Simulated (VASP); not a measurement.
# BaWO4 (C2/c) in VASP: single point with PBEsol

Aim: the single point of BaWO4 with PBEsol.

All numbers are computed with VASP 6.6.1; they aren't measurements. Logs are shortened: lines on timing, memory, paths and dates and some standing lists are left out, and cuts for length are marked.

## Step 1: The cell of the first run

The structure is monoclinic, space group C2/c (No. 15). Conventional cell: a = 8.068 Å, b = 12.647 Å, c = 5.670 Å, α = 90.00°, β = 134.60°, γ = 90.00°. W (site symmetry 2) has 4 O at 1.81 Å within 2.4 Å. Ba (site symmetry 2) has 8 O at 2.78 Å within 3.7 Å. Within 2.4 Å of O (site symmetry 1) lie 1 W at 1.81 Å. O (site symmetry 1) has 1 W at 1.81 Å within 2.4 Å.

## Step 2: Single point, PBEsol

Contents of INCAR:

```
PREC = Accurate
ENCUT = 520
EDIFF = 1E-6
ISMEAR = -1
SIGMA = 0.05
LREAL = False
LASPH = True
NELM = 100
ALGO = Normal
ISIF = 2
LWAVE = False
LCHARG = False
GGA = PS
NBANDS = 60
```

Contents of KPOINTS:

```
regular mesh
0
Gamma
  5 5 7
```

Contents of POSCAR:

```
BaWO4
1.0
    4.0342398847     -6.3232560012      0.0000000000
    4.0342398847      6.3232560012      0.0000000000
   -3.9811542066      0.0000000000      4.0370921550
W Ba O
2 2 8
Direct
    0.6210430000      0.3789570000      0.7500000000
    0.3789570000      0.6210430000      0.2500000000
    0.1262980000      0.8737020000      0.7500000000
    0.8737020000      0.1262980000      0.2500000000
    0.3172230000      0.2310460000      0.3836740000
    0.7689540000      0.6827770000      0.1163260000
    0.6827770000      0.7689540000      0.6163260000
    0.2310460000      0.3172230000      0.8836740000
    0.1645340000      0.5675840000      0.3419470000
    0.4324160000      0.8354660000      0.1580530000
    0.8354660000      0.4324160000      0.6580530000
    0.5675840000      0.1645340000      0.8419470000
```

Potentials or basis: VASP PAW PBE potentials, release 64 (W_sv, Ba_sv, O).

Run with:

```console
> cat potpaw_PBE.64/W_sv/POTCAR potpaw_PBE.64/Ba_sv/POTCAR potpaw_PBE.64/O/POTCAR > POTCAR
> mpirun -np 1 vasp_std > vasp.out
```

OUTCAR:

```text
PREC = Accurate
   ENCUT = 520
   EDIFF = 1E-6
   ISMEAR = -1
   LREAL = False
   LASPH = True
   NELM = 100
   ISIF = 2
   GGA = PS

 ion  position               nearest neighbor table
   1  0.621  0.379  0.750-  11 1.81  12 1.81   5 1.81   6 1.81   3 4.03   3 4.03   3 4.04   3 4.04

   2  0.379  0.621  0.250-   9 1.81  10 1.81   7 1.81   8 1.81   4 4.03   4 4.03   4 4.04   4 4.04

   3  0.126  0.874  0.750-   7 2.78   8 2.78  11 2.78  12 2.78   5 2.78   6 2.78  10 2.78   9 2.78
                             1 4.03   1 4.03   1 4.04   1 4.04   4 4.25   4 4.25   4 4.27   4 4.27
   4  0.874  0.126  0.250-   5 2.78   6 2.78   9 2.78  10 2.78   8 2.78   7 2.78  12 2.78  11 2.78
                             2 4.03   2 4.03   2 4.04   2 4.04   3 4.25   3 4.25   3 4.27   3 4.27
   5  0.317  0.231  0.384-   1 1.81   4 2.78   3 2.78
   6  0.769  0.683  0.116-   1 1.81   4 2.78   3 2.78
   7  0.683  0.769  0.616-   2 1.81   3 2.78   4 2.78
   8  0.231  0.317  0.884-   2 1.81   3 2.78   4 2.78
   9  0.165  0.568  0.342-   2 1.81   4 2.78   3 2.78
  10  0.432  0.835  0.158-   2 1.81   4 2.78   3 2.78
  11  0.835  0.432  0.658-   1 1.81   3 2.78   4 2.78
  12  0.568  0.165  0.842-   1 1.81   3 2.78   4 2.78

  LATTYP: Found a base centered monoclinic cell.
 ALAT       =     8.0684797694
 B/A-ratio  =     1.5673971261
 C/A-ratio  =     0.7027215172
 COS(beta)  =    -0.7021566830

  Lattice vectors:

 A1 = (   4.0342398847,  -6.3232560012,   0.0000000000)
 A2 = (   4.0342398847,   6.3232560012,   0.0000000000)
 A3 = (  -3.9811542066,   0.0000000000,   4.0370921550)

Analysis of symmetry for initial positions (statically):
=====================================================================
 Subroutine PRICEL returns:
 Original cell was already a primitive cell.

 Routine SETGRP: Setting up the symmetry group for a
 base centered monoclinic supercell.

 Subroutine GETGRP returns: Found  4 space group operations
 (whereof  2 operations were pure point group operations)
 out of a pool of  4 trial point group operations.

The static configuration has the point symmetry S_2 .
 The point group associated with its full space group is C_2h.

Analysis of symmetry for dynamics (positions and initial velocities):
=====================================================================
 Subroutine PRICEL returns:
 Original cell was already a primitive cell.

 Routine SETGRP: Setting up the symmetry group for a
 base centered monoclinic supercell.

 Subroutine GETGRP returns: Found  4 space group operations
 (whereof  2 operations were pure point group operations)
 out of a pool of  4 trial point group operations.

The dynamic configuration has the point symmetry S_2 .
 The point group associated with its full space group is C_2h.

 Subroutine INISYM returns: Found  4 space group operations
 (whereof  2 operations are pure point group operations),
 and found     1 'primitive' translations

----------------------------------------------------------------------------------------

                                     Primitive cell

  volume of cell :     205.9687

  direct lattice vectors                    reciprocal lattice vectors
     4.034239885 -6.323256001  0.000000000     0.123939085 -0.079073186  0.122221785
     4.034239885  6.323256001  0.000000000     0.123939085  0.079073186  0.122221785
    -3.981154207  0.000000000  4.037092155     0.000000000  0.000000000  0.247703040

  length of vectors
     7.500577171  7.500577171  5.669894345     0.191184807  0.191184807  0.247703040

  position of ions in fractional coordinates (direct lattice)
     0.621043000  0.378957000  0.750000000
     0.378957000  0.621043000  0.250000000
     0.126298000  0.873702000  0.750000000
     0.873702000  0.126298000  0.250000000
     0.317223000  0.231046000  0.383674000
     0.768954000  0.682777000  0.116326000
     0.682777000  0.768954000  0.616326000
     0.231046000  0.317223000  0.883674000
     0.164534000  0.567584000  0.341947000
     0.432416000  0.835466000  0.158053000
     0.835466000  0.432416000  0.658053000
     0.567584000  0.164534000  0.841947000

  ion indices of the primitive-cell ions
   primitive index   ion index
                 1           1
                 2           2
                 3           3
                 4           4
                 5           5
                 6           6
                 7           7
                 8           8
                 9           9
                10          10
                11          11
                12          12

----------------------------------------------------------------------------------------

 KPOINTS: regular mesh

Automatic generation of k-mesh.
 Grid dimensions read from file:
 generate k-points for:    5    5    7

 Generating k-lattice:

  Cartesian coordinates                     Fractional coordinates (reciprocal lattice)
     0.024787817 -0.015814637  0.024444357     0.200000000 -0.000000000  0.000000000
     0.024787817  0.015814637  0.024444357    -0.000000000  0.200000000  0.000000000
     0.000000000  0.000000000  0.035386149     0.000000000  0.000000000  0.142857143

  Length of vectors
     0.038236961  0.038236961  0.035386149

  Shift w.r.t. Gamma in fractional coordinates (k-lattice)
     0.000000000  0.000000000  0.000000000

 Subroutine IBZKPT returns following result:
 ===========================================

 Found     54 irreducible k-points:

 Following reciprocal coordinates:
            Coordinates               Weight
  0.000000  0.000000  0.000000      1.000000
  0.200000 -0.000000 -0.000000      4.000000
  0.400000 -0.000000  0.000000      4.000000
  0.200000  0.200000 -0.000000      2.000000
  0.400000  0.200000  0.000000      4.000000
 -0.400000  0.200000 -0.000000      4.000000
[... 16 lines left out ...]
 -0.200000 -0.400000  0.142857      4.000000
 -0.200000 -0.200000  0.142857      2.000000
 [... further k-points ...]
   k-points           NKPTS =     54   k-points in BZ     NKDIM =     54   number of bands    NBANDS=     60
   number of dos      NEDOS =    301   number of ions     NIONS =     12
   total plane-waves  NPLWV = 131712
   dimension x,y,z NGX =    56 NGY =   56 NGZ =   42
   dimension x,y,z NGXF=   112 NGYF=  112 NGZF=   84
   ions per type =               2   2   8
   NGX,Y,Z   is equivalent  to a cutoff of  12.41, 12.41, 12.31 a.u.
   NGXF,Y,Z  is equivalent  to a cutoff of  24.82, 24.82, 24.63 a.u.
 SYSTEM =  unknown system
   PREC   = accura    normal or accurate (medium, high low for compatibility)
   ISTART =      0    job   : 0-new  1-cont  2-samecut
   ICHARG =      2    charge: 1-file 2-atom 10-const
   ISPIN  =      1    spin polarized calculation?
   LNONCOLLINEAR =      F non collinear calculations
   LSORBIT =      F    spin-orbit coupling
   LASPH  =      T    aspherical Exc in radial PAW
   ENCUT  =  520.0 eV  38.22 Ry    6.18 a.u.  13.95 13.95 10.54*2*pi/ulx,y,z
   NELM   =    100;   NELMIN=  2; NELMDL= -5     # of ELM steps
   EDIFF  = 0.1E-05   stopping-criterion for ELM
   LREAL  =      F    real-space projection
   EDIFFG = 0.1E-04   stopping-criterion for IOM
   NSW    =      0    number of steps for IOM
   IBRION =     -1    ionic relax: 0-MD 1-quasi-New 2-CG
   NFREE  =      0    steps in history (QN), initial steepest desc. (CG)
   ISIF   =      2    stress and relaxation
   ISYM   =      2    0-nonsym 1-usesym 2-fastsym
   POTIM  = 0.5000    time-step for ionic-motion
   TEBEG  =    0.0;   TEEND  =   0.0 temperature during run
   PSTRESS=    0.0 pullay stress
   NELECT =      96.0000    total number of electrons
   NUPDOWN=      -1.0000    fix difference up-down
   EMIN   =  10.00;   EMAX   =-10.00  energy-range for DOS
   EFERMI =   0.00;   METHOD = LEGACY
   ISMEAR =    -1;   SIGMA  =   0.05  broadening in eV -4-tet -1-fermi 0-gaus
   EFERMI_NEDOS =   21; number of points for ismear=-14 and -15
   IALGO  =     38    algorithm
   IMIX   =      4    mixing-type and parameters
     AMIX     =   0.40;   BMIX     =  1.00
     AMIX_MAG =   1.60;   BMIX_MAG =  1.00
  volume/ion in A,a.u.               =      17.16       115.83
  Fermi-wavevector in a.u.,A,eV,Ry     =   1.269302  2.398632 21.920711  1.611127
  Thomas-Fermi vector in A             =   2.402350
   LORBIT       =      0    0 simple, 1 ext, 2 COOP (PROOUT), +10 PAW based schemes
   GGA     = PS    functional components
   LHFCALC =     F    Hartree Fock is set to
   AEXX    =    0.0000 exact exchange contribution
   IVDW    =     0    specifies the selected vdW correction
   LEPSILON=     F    determine dielectric tensor
   LRPA    =     F    only Hartree local field effects (RPA)
 non-spin polarized calculation
  energy-cutoff  :      520.00
  volume of cell :      205.97
 maximum number of plane-waves:      5575
   NGX = 27   NGY = 27   NGZ = 21

 number of electron      95.9999996 magnetization

 Free energy of the ion-electron system (eV)
  ---------------------------------------------------
  ext. energy  EPLUGINS =         0.00000000
  ---------------------------------------------------
  free energy    TOTEN  =      -105.05220742 eV

  energy without entropy =     -105.05220742  energy(sigma->0) =     -105.05220742

 E-fermi :   1.7314     XC(G=0):  -9.7321

 val. band max:        0.5194819371   @ k =   0.0000   0.0000   0.0000
 cond. band min:       4.9242705278   @ k =  -0.4000   0.4000   0.0000
 fundamental gap:      4.4047885907
 Fermi energy:         1.7314334696

 k-point     1 :       0.0000    0.0000    0.0000
  band No.  band energies     occupation
      1     -72.8073      2.00000
      2     -72.8072      2.00000
      3     -37.1954      2.00000
      4     -37.1931      2.00000
      5     -37.1825      2.00000
      6     -37.1801      2.00000
[... 1501 lines left out ...]
     59       7.6763      0.00000
     60       7.7779      0.00000

 [... further k-points ...]

------------------------ aborting loop because EDIFF is reached ----------------------------------------

  FORCE on cell =-STRESS in cart. coord.  units (eV):
  Direction    XX          YY          ZZ          XY          YZ          ZX
  --------------------------------------------------------------------------------------
  -------------------------------------------------------------------------------------
  Total       -4.9191592     -4.2040969     -5.2988742      0.0000000      0.0000000     -0.0890187
  in kB      -38.2648767    -32.7025906    -41.2185820      0.0000000      0.0000000     -0.6924535
  external PRESSURE =     -37.3953498 kB  Pullay stress =       0.0000000 kB

 VOLUME and BASIS-vectors are now :
 -----------------------------------------------------------------------------
  energy-cutoff  :      520.00
  volume of cell :      205.97
      direct lattice vectors                 reciprocal lattice vectors
     4.034239885 -6.323256001  0.000000000     0.123939085 -0.079073186  0.122221785
     4.034239885  6.323256001  0.000000000     0.123939085  0.079073186  0.122221785
    -3.981154207  0.000000000  4.037092155     0.000000000  0.000000000  0.247703040

 POSITION                                       TOTAL-FORCE (eV/Angst)
 -----------------------------------------------------------------------------------
      1.04837     -1.53077      3.02782        -0.000000      0.018439      0.000000
      3.03895      1.53077      1.00927        -0.000000     -0.018439      0.000000
      1.04837      4.72603      3.02782        -0.000000      0.027532      0.000000
      3.03895     -4.72603      1.00927        -0.000000     -0.027532      0.000000
      0.68438     -0.54492      1.54893         0.013117     -0.276845      0.502150
      5.39352     -0.54492      0.46962        -0.013117     -0.276845     -0.502150
      3.40294      0.54492      2.48816        -0.013117      0.276845     -0.502150
     -1.30619      0.54492      3.56747         0.013117      0.276845      0.502150
      1.59220      2.54859      1.38047         0.423484     -0.225779     -0.046786
      4.48571      2.54859      0.63807        -0.423484     -0.225779      0.046786
      2.49513     -2.54859      2.65662        -0.423484      0.225779      0.046786
     -0.39838     -2.54859      3.39902         0.423484      0.225779     -0.046786
 -----------------------------------------------------------------------------------
    total drift:                                0.000000     -0.000000      0.000000

  FREE ENERGIE OF THE ION-ELECTRON SYSTEM (eV)
  ---------------------------------------------------
  free  energy   TOTEN  =      -105.0522074247 eV

  energy  without entropy=     -105.0522074247  energy(sigma->0) =     -105.05220742
```

It took 27 min on 1 thread of AMD EPYC (Zen 3), shared host; peak memory 0.69 GiB.

What came out:

| Quantity | Value |
| --- | --- |
| Free energy | -105.0522 eV |
| Pressure | -3.7 GPa |
| Largest force | 0.574 eV/Å |
| Band gap on the k mesh | 4.40 eV (least direct gap 4.43 eV) |

Forces on the atoms (eV/Å):
```
W    0.000  0.018  0.000
W    0.000 -0.018  0.000
Ba   0.000  0.028  0.000
Ba   0.000 -0.028  0.000
O    0.013 -0.277  0.502
O   -0.013 -0.277 -0.502
O   -0.013  0.277 -0.502
O    0.013  0.277  0.502
O    0.423 -0.226 -0.047
O   -0.423 -0.226  0.047
O   -0.423  0.226  0.047
O    0.423  0.226 -0.047
```

Caveat: the cell stands under tension; the PAW data sets were made with another functional, which shifts forces and pressure a little; spin-orbit coupling is left out, which moves the levels of the heavy elements. A k mesh can miss the band edges.
